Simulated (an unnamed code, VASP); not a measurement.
# Be in two plane-wave programs, part 2 of 2

Wanted: the spread between two codes on one cell, functional and k mesh.  The cell is taken from a series of runs on this material, whose earlier steps may have relaxed or scaled it; both programs get it as it stands.

VASP 6.6.1 and the unnamed code.

So far: The starting structure; the unnamed code: relaxation of cell and atoms, PBEsol; VASP: relaxation of cell and atoms, PBEsol; Differences.

### Step 6. The unnamed code: relaxation of cell and atoms, PBEsol

Level of this step: the unnamed code beside VASP: Kohn-Sham DFT, plane waves, PBEsol (unnamed code).

The same cell, functional, mesh and smearing now go to the unnamed code, which takes its cutoff from its data sets.

The cell is taken from a series of runs on this material, whose earlier steps may have relaxed or scaled it; both programs get it as it stands.

File input.yaml:

```yaml
crystal:
  lattice:
    - [3.746814, 0.0, 0.0]
    - [0.0, 3.746814, 0.0]
    - [0.0, 0.0, 2.28128]
  atoms:
    - { symbol: Be, position: [0.297408, 0.297408, 0.0] }
    - { symbol: Be, position: [0.702592, 0.702592, 0.0] }
    - { symbol: Be, position: [0.202592, 0.797408, 0.5] }
    - { symbol: Be, position: [0.797408, 0.202592, 0.5] }
kpoints:
  mp_grid: { grid: [12, 12, 18] }
hamiltonian:
  xc: pbesol
  pseudopotentials: { kind: nc }
scf:
  occupations: { method: gaussian, width: 0.1 }
output:
  forces: true
  stress: true
  eigenvalues: true
  write_density: true
  write_potential: true
  elf: true
  volumetric_format: npy
relax:
  adjacent_minimum: "off"
  f_tol: 0.005
  max_steps: 80
  cell: { stress_tol: 0.05 }
```

Run with:

```console
dft run input.yaml --threads 4 --pin off --max-ram 7168MiB --backend cpu --events-out ev --progress --plain --runs-dir out
```

Numbers of over 12 decimals in the logs are rounded to 6 here.

Log:

```text
[...]
Crystal: 4 atoms, lattice volume = 32.026 Å³
Basis set: ecut = 1197.300995 eV, 3041 PW (Γ), exchange–correlation on 90×90×54 points (8 copies of the dense FFT grid, shifted against one another)
Bands: 12, of which v1, the nominal top of the filled ones, is band 8 counted from 1 (7 counted from 0)
Symmetry: 16 space group operations
[...]
k-points: 280 of 2592
[...]
--- Relaxed structure (3 steps of the walk, 3 accepted, 1 SCFs on fresh bases) ---
[...]
cell:  # Å, volume = 31.9387 Å³
    - [3.756162, 0, 0]
    - [0, 3.756162, 0]
    - [0, 0, 2.263754]
  atoms:
    - { symbol: Be, position: [0.298112, 0.298112, 0] }
    - { symbol: Be, position: [0.701888, 0.701888, 0] }
    - { symbol: Be, position: [0.201888, 0.798112, 0.500000] }
    - { symbol: Be, position: [0.798112, 0.201888, 0.500000] }
[key lines of the parts left out:]
SCF converged after 3 iterations
Free energy (F): -1510.884527 eV
Fermi energy:    8.512426 eV
P = ⅓ Tr σ = -0.0128 GPa (-0.128 kbar)
```

Run time: 26 s. Hardware: 4 threads of Arm Neoverse V1, shared host; peak memory 0.68 GiB.

### Step 7. Comparison

What differs besides the data sets and the points named for the pairs above, as far as they apply: the data sets hold 16 valence electrons in the unnamed code (NC files) and 8 in VASP. Total energies have different zeros and are not compared.

Compared:

```csv
quantity,unnamed code,VASP,difference
volume (Å³),31.94,31.86,+0.25 %
"edge a after relaxation, in the typed setting (Å)",3.756,3.753,+0.09 %
"edge c after relaxation, in the typed setting (Å)",2.264,2.262,+0.08 %
```

### Step 8. The unnamed code: relaxation of cell and atoms, PBEsol

The relaxed volume is the usual yardstick between codes: its relative difference is about their pressure difference at one cell divided by the bulk modulus. The cell compared in this pair holds 31.94 Å³, against 32.03 Å³ for the pair before.

The cell is taken from a series of runs on this material, whose earlier steps may have relaxed or scaled it; both programs get it as it stands.

File input.yaml:

```yaml
crystal:
  lattice:
    - [3.7561622799, 0.0, 0.0]
    - [0.0, 3.7561622799, 0.0]
    - [0.0, 0.0, 2.2637539447]
  atoms:
    - { symbol: Be, position: [0.2981116612, 0.2981116612, 0.0] }
    - { symbol: Be, position: [0.7018883388, 0.7018883388, 0.0] }
    - { symbol: Be, position: [0.2018883388, 0.7981116612, 0.5] }
    - { symbol: Be, position: [0.7981116612, 0.2018883388, 0.5] }
kpoints:
  mp_grid: { grid: [12, 12, 20] }
hamiltonian:
  xc: pbesol
  pseudopotentials: { kind: nc }
scf:
  occupations: { method: methfessel_paxton, width: 0.2 }
output:
  forces: true
  stress: true
  eigenvalues: true
relax:
  adjacent_minimum: "off"
  f_tol: 0.001
  max_steps: 60
  cell: { stress_tol: 0.01 }
```

Log:

```text
[...]
Crystal: 4 atoms, lattice volume = 31.939 Å³
Basis set: ecut = 1197.300995 eV, 3057 PW (Γ), exchange–correlation on 90×90×54 points (8 copies of the dense FFT grid, shifted against one another)
Bands: 12, of which v1, the nominal top of the filled ones, is band 8 counted from 1 (7 counted from 0)
Symmetry: 16 space group operations
[...]
k-points: 308 of 2880
[...]
--- Relaxed structure (4 steps of the walk, 4 accepted, 1 SCFs on fresh bases) ---
[...]
cell:  # Å, volume = 31.9062 Å³
    - [3.743882, 0, 0]
    - [0, 3.743882, 0]
    - [0, 0, 2.276309]
  atoms:
    - { symbol: Be, position: [0.297231, 0.297231, 0] }
    - { symbol: Be, position: [0.702769, 0.702769, 0] }
    - { symbol: Be, position: [0.202769, 0.797231, 0.5] }
    - { symbol: Be, position: [0.797231, 0.202769, 0.5] }
[key lines of the parts left out:]
SCF converged after 3 iterations
Free energy (F): -1510.884005 eV
Fermi energy:    8.496730 eV
P = ⅓ Tr σ = -0.0027 GPa (-0.027 kbar)
```

Run time: 32 s. Hardware: 4 threads of Arm Neoverse V1, shared host; peak memory 0.71 GiB.

### Step 9. VASP: relaxation of cell and atoms, PBEsol

The same cell, functional, mesh and smearing now go to VASP, with its own data sets and cutoff.

File INCAR:

```
SYSTEM = Be
PREC = Accurate
ENCUT = 600
EDIFF = 1E-07
NELM = 120
ISMEAR = 1
SIGMA = 0.2
LREAL = .FALSE.
ALGO = Normal
GGA = PS
NBANDS = 10
LORBIT = 11
LWAVE = .FALSE.
LCHARG = .FALSE.
ISIF = 3
IBRION = 2
NSW = 80
EDIFFG = -0.005
LASPH = .TRUE.
GGA_COMPAT = .FALSE.
NELMIN = 4
KPAR = 2
```

File POSCAR:

```
Be
1.0
    3.7561620000      0.0000000000      0.0000000000
    0.0000000000      3.7561620000      0.0000000000
    0.0000000000      0.0000000000      2.2637540000
Be
4
Direct
    0.2981117428      0.2981117428      0.0000000000
    0.7018885234      0.7018885234      0.0000000000
    0.2018882572      0.7981117428      0.5000000000
    0.7981117428      0.2018882572      0.5000000000
```

File KPOINTS:

```
Automatic mesh
0
Gamma
12 12 20
0 0 0
```

PAW data sets: Be (PBE family, release 64).

Run with:

```console
mpirun -np 2 vasp_std
```

Log:

```text
[... set-up lines as in an earlier step ...]
 entering main loop
       N       E                     dE             d eps       ncg     rms          rms(c)
DAV:   1     0.855908933603E+00    0.85591E+00   -0.37077E+03  6160   0.750E+02
DAV:   2    -0.154456183421E+02   -0.16302E+02   -0.15668E+02  9004   0.114E+02
DAV:   3    -0.158580911227E+02   -0.41247E+00   -0.40155E+00  8538   0.128E+01
DAV:   4    -0.158599517440E+02   -0.18606E-02   -0.18595E-02  8312   0.805E-01
[...]
DAV:   9    -0.157835871636E+02    0.10170E-05   -0.36048E-06  9548   0.160E-02    0.387E-03
DAV:  10    -0.157835876110E+02   -0.44737E-06   -0.92799E-08  6664   0.220E-03    0.590E-04
DAV:  11    -0.157835876377E+02   -0.26731E-07   -0.98929E-09  4150   0.642E-04
   1 F= -.15783588E+02 E0= -.15783717E+02  d E =-.157836E+02
[...]
2 F= -.15784685E+02 E0= -.15784779E+02  d E =-.109722E-02
[...]
3 F= -.15784816E+02 E0= -.15784875E+02  d E =-.122822E-02
[...]
4 F= -.15784967E+02 E0= -.15785008E+02  d E =-.150778E-03
[...]
5 F= -.15785066E+02 E0= -.15785079E+02  d E =-.250531E-03
[...]
reached required accuracy - stopping structural energy minimisation
```

Parts of OUTCAR (step 9):

```text
  Total       -0.0065697     -0.0065697     -0.0084829     -0.0000000      0.0000000      0.0000000
  in kB       -0.3306050     -0.3306050     -0.4268787     -0.0000000      0.0000000      0.0000000
  external PRESSURE =      -0.3626963 kB  Pullay stress =       0.0000000 kB

 POSITION                                       TOTAL-FORCE (eV/Angst)
 -----------------------------------------------------------------------------------
      1.11188      1.11188      0.00000        -0.000396     -0.000396     -0.000000
      2.62924      2.62924      0.00000         0.000396      0.000396      0.000000
      0.75868      2.98243      1.13741         0.000396     -0.000396     -0.000000
      2.98243      0.75868      1.13741        -0.000396      0.000396      0.000000
 -----------------------------------------------------------------------------------
    total drift:                                0.000009      0.000009      0.000000

  FREE ENERGIE OF THE ION-ELECTRON SYSTEM (eV)
  ---------------------------------------------------
  free  energy   TOTEN  =       -15.7850663890 eV

  energy  without entropy=      -15.7851030183  energy(sigma->0) =      -15.78507860

[... 1 part as in an earlier step ...]

[... 3 further parts left out ...]
[key lines of the parts left out:]
E-fermi :   6.7746
```

### Step 10. Differences

The two programs side by side:

```csv
quantity,unnamed code,VASP,difference
volume (Å³),31.91,31.84,+0.21 %
"edge a after relaxation, in the typed setting (Å)",3.744,3.741,+0.07 %
"edge c after relaxation, in the typed setting (Å)",2.276,2.275,+0.07 %
```

### Step 11. Outcome

```yaml
difference_in_volume_relaxation_of_cell_and_atoms_pbesol: 0.25 %
difference_in_volume_relaxation_of_cell_and_atoms_pbesol: 0.21 %
```

What this shows: The difference in volume is 0.25 % (relaxation of cell and atoms, PBEsol), within the 1.2 % picked in this series as the mark of a large difference, as far as the stopping tolerances let one tell. Differences of this kind measure data sets and numerical settings, not the functional's error against experiment.

[Lines on the potential files, build, host, timing and source positions are cut from VASP's logs without a mark.]

[Logs are printed without paths, hosts, clocks, repeated set-up lines and the standing remarks that a program may print on its own settings, such as how far it seeks lower states.]

[Hosts, paths, dates, database ids (printed as entryN), source tags and the programs' standing remarks are cut or masked in the printed files.]
